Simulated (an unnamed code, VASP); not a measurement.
## TiSe2: VASP beside the unnamed code

Aim: how closely do two programs agree when they are given the same cell, functional and k mesh? The cell is taken from a series of VASP runs on this material, whose earlier steps may have relaxed, scaled or displaced it; both programs get it as it stands.

Method: plane waves, with VASP 6.6.1 beside it; zone-centre phonons at PBEsol, in the unnamed code.

### 1. The structure

The structure is trigonal, space group P-3m1 (No. 164). The conventional cell has a = 3.476 Å, b = 3.476 Å, c = 5.936 Å, α = 90.00°, β = 90.00°, γ = 120.00°. Nearest to Se lie 3 Ti at 2.53 Å. Nearest to Ti lie 6 Se at 2.53 Å. Farther neighbours and most contacts between anions are not listed.

Structure file:

```cif
data_structure
_symmetry_space_group_name_H-M 'P 1'
_symmetry_Int_Tables_number 1
_cell_length_a 3.4756
_cell_length_b 3.4756
_cell_length_c 5.9355
_cell_angle_alpha 90.000
_cell_angle_beta 90.000
_cell_angle_gamma 120.000
_cell_volume 62.10
loop_
_atom_site_label
_atom_site_type_symbol
_atom_site_fract_x
_atom_site_fract_y
_atom_site_fract_z
_atom_site_occupancy
Se1 Se 0.66667 0.33333 0.73923 1
Se2 Se 0.33333 0.66667 0.26077 1
Ti3 Ti 0.00000 0.00000 0.00000 1
```

### 2. The unnamed code: zone-centre phonons, PBEsol

The unnamed code runs on its default PAW (the set named soft_2) files.

Second derivatives magnify differences that forces hide, and they need a tight electronic threshold.

input.yaml

```yaml
crystal:
  lattice:
    - [3.4756418301, 0.0, 0.0]
    - [-1.737820915, 3.0099941194, 0.0]
    - [0.0, 0.0, 5.93554274]
  atoms:
    - { symbol: Se, position: [0.6666666667, 0.3333333333, 0.7392307447] }
    - { symbol: Se, position: [0.3333333333, 0.6666666667, 0.2607692553] }
    - { symbol: Ti, position: [0.0, 0.0, 0.0] }
hamiltonian:
  xc: pbesol
  pseudopotentials: { kind: paw }
kpoints:
  mp_grid: { grid: [14, 14, 8] }
scf:
  occupations: { method: gaussian, width: 0.05 }
phonons:
  method: dfpt
  qpoints: [[0, 0, 0]]
```

Run with:

```
$ dft run input.yaml --threads 4 --pin off --max-ram 9216MiB --backend cpu --events-out ev --progress --plain --runs-dir out
```

Numbers of over 12 decimals in the logs are rounded to 6 here.

The log of the run:

```text
Engine: dft, aarch64-unknown-linux-gnu
Pseudopotentials: kind: paw
Pseudopotential: Se, paw, valence charge 16, recommended cutoff 420 eV (normal), Se.paw
Pseudopotential: Ti, paw, valence charge 12, recommended cutoff 420 eV (normal), Ti.paw
Functional definition: PBEsol
  exchange = pbesol_x
  correlation = pbesol_c
Crystal: 3 atoms, lattice volume = 62.096 Å³
Basis set: ecut = 420 eV, 1213 PW (Γ), exchange–correlation on 48×48×80 points (8 copies of the dense FFT grid, shifted against one another)
Bands: 27, of which v1, the nominal top of the filled ones, is band 22 counted from 1 (21 counted from 0)
Symmetry: 12 space group operations
k-points: 429 of 1568 (irreducible under 2 space group operations, time reversal used)
Non-local potential: Se, projectors of the file, l = 0: 2, l = 1: 2, l = 2: 3, l = 3: 1
Non-local potential: Ti, projectors of the file, l = 0: 3, l = 1: 2, l = 2: 3, l = 3: 1
PAW form: soft (Blöchl's): semilocal exchange-correlation on the pseudo side does not see the compensation charge
PAW frozen core: Se, regenerated for the run's functional, and the local potential with it (the file was generated under x = pbe(κ = 0.804, μ = 0.219515), c = pbe(β = 0.066725))
PAW frozen core: Ti, regenerated for the run's functional, and the local potential with it (the file was generated under x = pbe(κ = 0.804, μ = 0.219515), c = pbe(β = 0.066725))
PAW one-centre angular grid: Se, 590 points (default); XC on 64 Gauss nodes
PAW one-centre angular grid: Ti, 590 points (default); XC on 64 Gauss nodes
Initial density: superposition of atomic densities (neutral atoms: chi_scale 0, normalization atom), corrected by the library's trained network
Initial wavefunctions: pseudopotential atomic-orbital guess
Functional: x = pbesol(κ = 0.804, μ = 0.123457), c = pbesol(β = 0.046)
SCF iter   1: F=—  HF=-13325.745515 eV  |F-HF|=—  |Δ(HF+E_count)|=         —  Δρ=5.18e-3  dr2=2.38e-2  ethr=1.77e-3  ⟨swp⟩=5.7  Hψ=42404  notcnv=0
preconditioner: auto → LDOS  [metal: Δε(μ)=0.003 eV  Ē_g=7.396 eV  σ=0.050 eV  W_gap=0.03  n_scr=22 (ndim 8)  ℏωp=18.8 eV  f_vac=0.021  D(μ)=0.88/eV (n_scr^D=2)  β→1.0]
SCF iter   2: F=—  HF=-13325.748700 eV  |F-HF|=—  |Δ(HF+E_count)|=   3.18e-3  Δρ=6.72e-3  dr2=5.24e-2  ethr=5.42e-5  ⟨swp⟩=2.1  Hψ=25933  notcnv=0  defer=355
SCF iter   3: F=—  HF=-13325.742587 eV  |F-HF|=—  |Δ(HF+E_count)|=   6.11e-3  Δρ=9.84e-4  dr2=1.51e-3  ethr=5.42e-5  ⟨swp⟩=2.0  Hψ=15523  notcnv=0  defer=355
SCF iter   4: F=—  HF=-13325.742400 eV  |F-HF|=—  |Δ(HF+E_count)|=   1.86e-4  Δρ=1.30e-4  dr2=2.61e-5  ethr=3.44e-6  ⟨swp⟩=2.1  Hψ=14244  notcnv=0  defer=355
SCF iter   5: F=—  HF=-13325.742389 eV  |F-HF|=—  |Δ(HF+E_count)|=   1.12e-5  Δρ=2.85e-5  dr2=5.01e-7  ethr=5.94e-8  ⟨swp⟩=2.0  Hψ=20243  notcnv=0  defer=355
SCF iter   6: F=—  HF=-13325.742390 eV  |F-HF|=—  |Δ(HF+E_count)|=   4.12e-7  Δρ=1.02e-5  dr2=8.04e-8  ethr=1.14e-9  ⟨swp⟩=2.0  Hψ=20260  notcnv=0  defer=355
SCF iter   7: F=—  HF=-13325.742390 eV  |F-HF|=—  |Δ(HF+E_count)|=   1.85e-8  Δρ=1.98e-6  dr2=9.58e-10  ethr=1.83e-10  ⟨swp⟩=3.0  Hψ=20911  notcnv=0  defer=355
SCF iter   8: F=—  HF=-13325.742390 eV  |F-HF|=—  |Δ(HF+E_count)|=   1.48e-9  Δρ=5.15e-7  dr2=6.43e-11  ethr=2.18e-12  ⟨swp⟩=2.0  Hψ=13818  notcnv=0  defer=355
SCF iter   9: F=-13325.742390 eV  HF=-13325.742390 eV  |F-HF|=0.00e0  |Δ(HF+E_count)|=  1.26e-10  Δρ=6.04e-8  dr2=1.03e-12  ethr=1.00e-12  ⟨swp⟩=7.7  Hψ=51154  notcnv=0
SCF 1 converged in 9 iterations: F = -13325.742390 eV  dr2 = 1.03e-12
  greatest PAW one-centre occupation: 1.000 electrons in one spin orbital (limit 2), on the Se atom at site 1 (counted from 0), in its partial waves of l = 2
DFPT response loops at Γ: preconditioner auto → Kerker (q_TF=auto, 2.576 Å⁻¹) (partly filled bands, converged f_vac=0.020); β = 1.00, the filter's whole step (`scf.mixing.beta` (0.50) is not read by the response loops under this deck's `scf.mixing.preconditioner`; to damp them name `kerker` or `kerker_dos`, under which they read `scf.mixing.beta`, and type it under 1.00, their step now; both keys bind the ground state too); Broyden in place of MSR1
SCF converged after 9 iterations
Free energy (F): -13325.742390 eV
Harris-Foulkes:  -13325.742390 eV  (|F-HF|=0.00e0)
Internal energy: -13325.741213 eV  (E = F + TS)
E sigma→0 (E₀):  -13325.741801 eV
Entropy (-TS):   -0.001177 eV (-0.392 meV/atom)
Fermi energy:    10.235809 eV
--- Per-component energies (eV) ---
  E_band       = -898.027968
  E_kinetic    = 510.418506
  E_local      = -5601.387068  (includes V_loc(G=0)·N_el)
  E_nonlocal   = -1177.426393
  E_hartree    = 2711.568745
  E_xc         = -304.844732
  E_vxc        = -319.644885  (∫ρ·V_xc dr)
  E_paw        = -4757.132486  (= ΣΔE_a)
  E_vpaw       = 266.875465  (= ΣTr[D̂ρ^β])
  E_aug_tail   = -0.001076  (compensation charges beyond the density's cutoff)
  E_ewald      = -4709.092993
  E_core_change = 2.156285  (= ΣΔE_core)
  E_smearing   = -0.001177  (= −TS)
  E_closure    = 0.000000  (closes the sum)
  Σ components = -13325.742390   (vs F -13325.742390, Δ=0.00e0)
--- Band table (eV; the first three rows and the last of 429) ---
  k-point 0: bands = [... 18 lower, 8.0013, 10.4948, 10.7489, 10.7489, 10.7980, 10.8770, 10.8770, 13.6537, ... 1 higher]
  k-point 1: bands = [... 18 lower, 8.0107, 9.8844, 10.7446, 10.7446, 10.8367, 10.8367, 11.1377, 13.7130, ... 1 higher]
  k-point 2: bands = [... 18 lower, 8.0338, 8.9642, 10.7212, 10.7212, 10.7564, 10.7564, 11.3713, 13.8538, ... 1 higher]
  k-point 428: bands = [... 18 lower, 6.9962, 7.2123, 7.6655, 8.2995, 11.2573, 11.7423, 11.9735, 12.8721, ... 1 higher]
--- Phonons (Γ-DFPT): 4 representative perturbations + reference, on 429 of 1568 k-points (Σ response iterations 13) ---
  k mesh reduced under 2 symmetry operations, with k and −k counted as one. Each operation leaves every solved perturbation unchanged. A smaller set is not used because it would not reduce the number of displacements times k-points to solve
  ASR residual: 2.092e-5 → 0.000e0 eV/Å²; symmetrization residual: 1.465e-5 eV/Å²
  ASR residual per site (eV/Å²): 2.09e-5 2.09e-5 6.40e-6
  Γ frequencies (cm⁻¹): 0.00 0.00 0.00 139.05 139.05 157.40 157.40 198.65 307.82
  non-analytic LO–TO correction: not included (Born effective charges unavailable; polar crystals: no LO–TO splitting at Γ)
--- Phonons (arbitrary-q DFPT): 1 explicit q-point ---
  q = [0, 0, 0] (of the zone-centre solve; hermiticity 1.25e-6, symmetrization 5.72e-7): -0.00 0.00 0.00 139.05 139.05 157.40 157.40 198.65 307.82
  sum rule: each row above includes the acoustic sum rule's correction from the zone centre's row sums; it moved no ω² by more than (0.27 cm⁻¹)²
```

Run time: 2.5 min. Hardware: 4 threads of Arm Neoverse N1, shared host; peak memory 2.4 GiB; 9.2 min of CPU time.

(Part 1 of 2 ends here.)

[Lines on the potential files, build, host, timing and source positions are cut from VASP's logs without a mark.]

[Logs are printed without paths, hosts, clocks, repeated set-up lines and the standing remarks that a program may print on its own settings, such as how far it seeks lower states.]

[Hosts, paths, dates, database ids (printed as entryN), source tags and the programs' standing remarks are cut or masked in the printed files.]
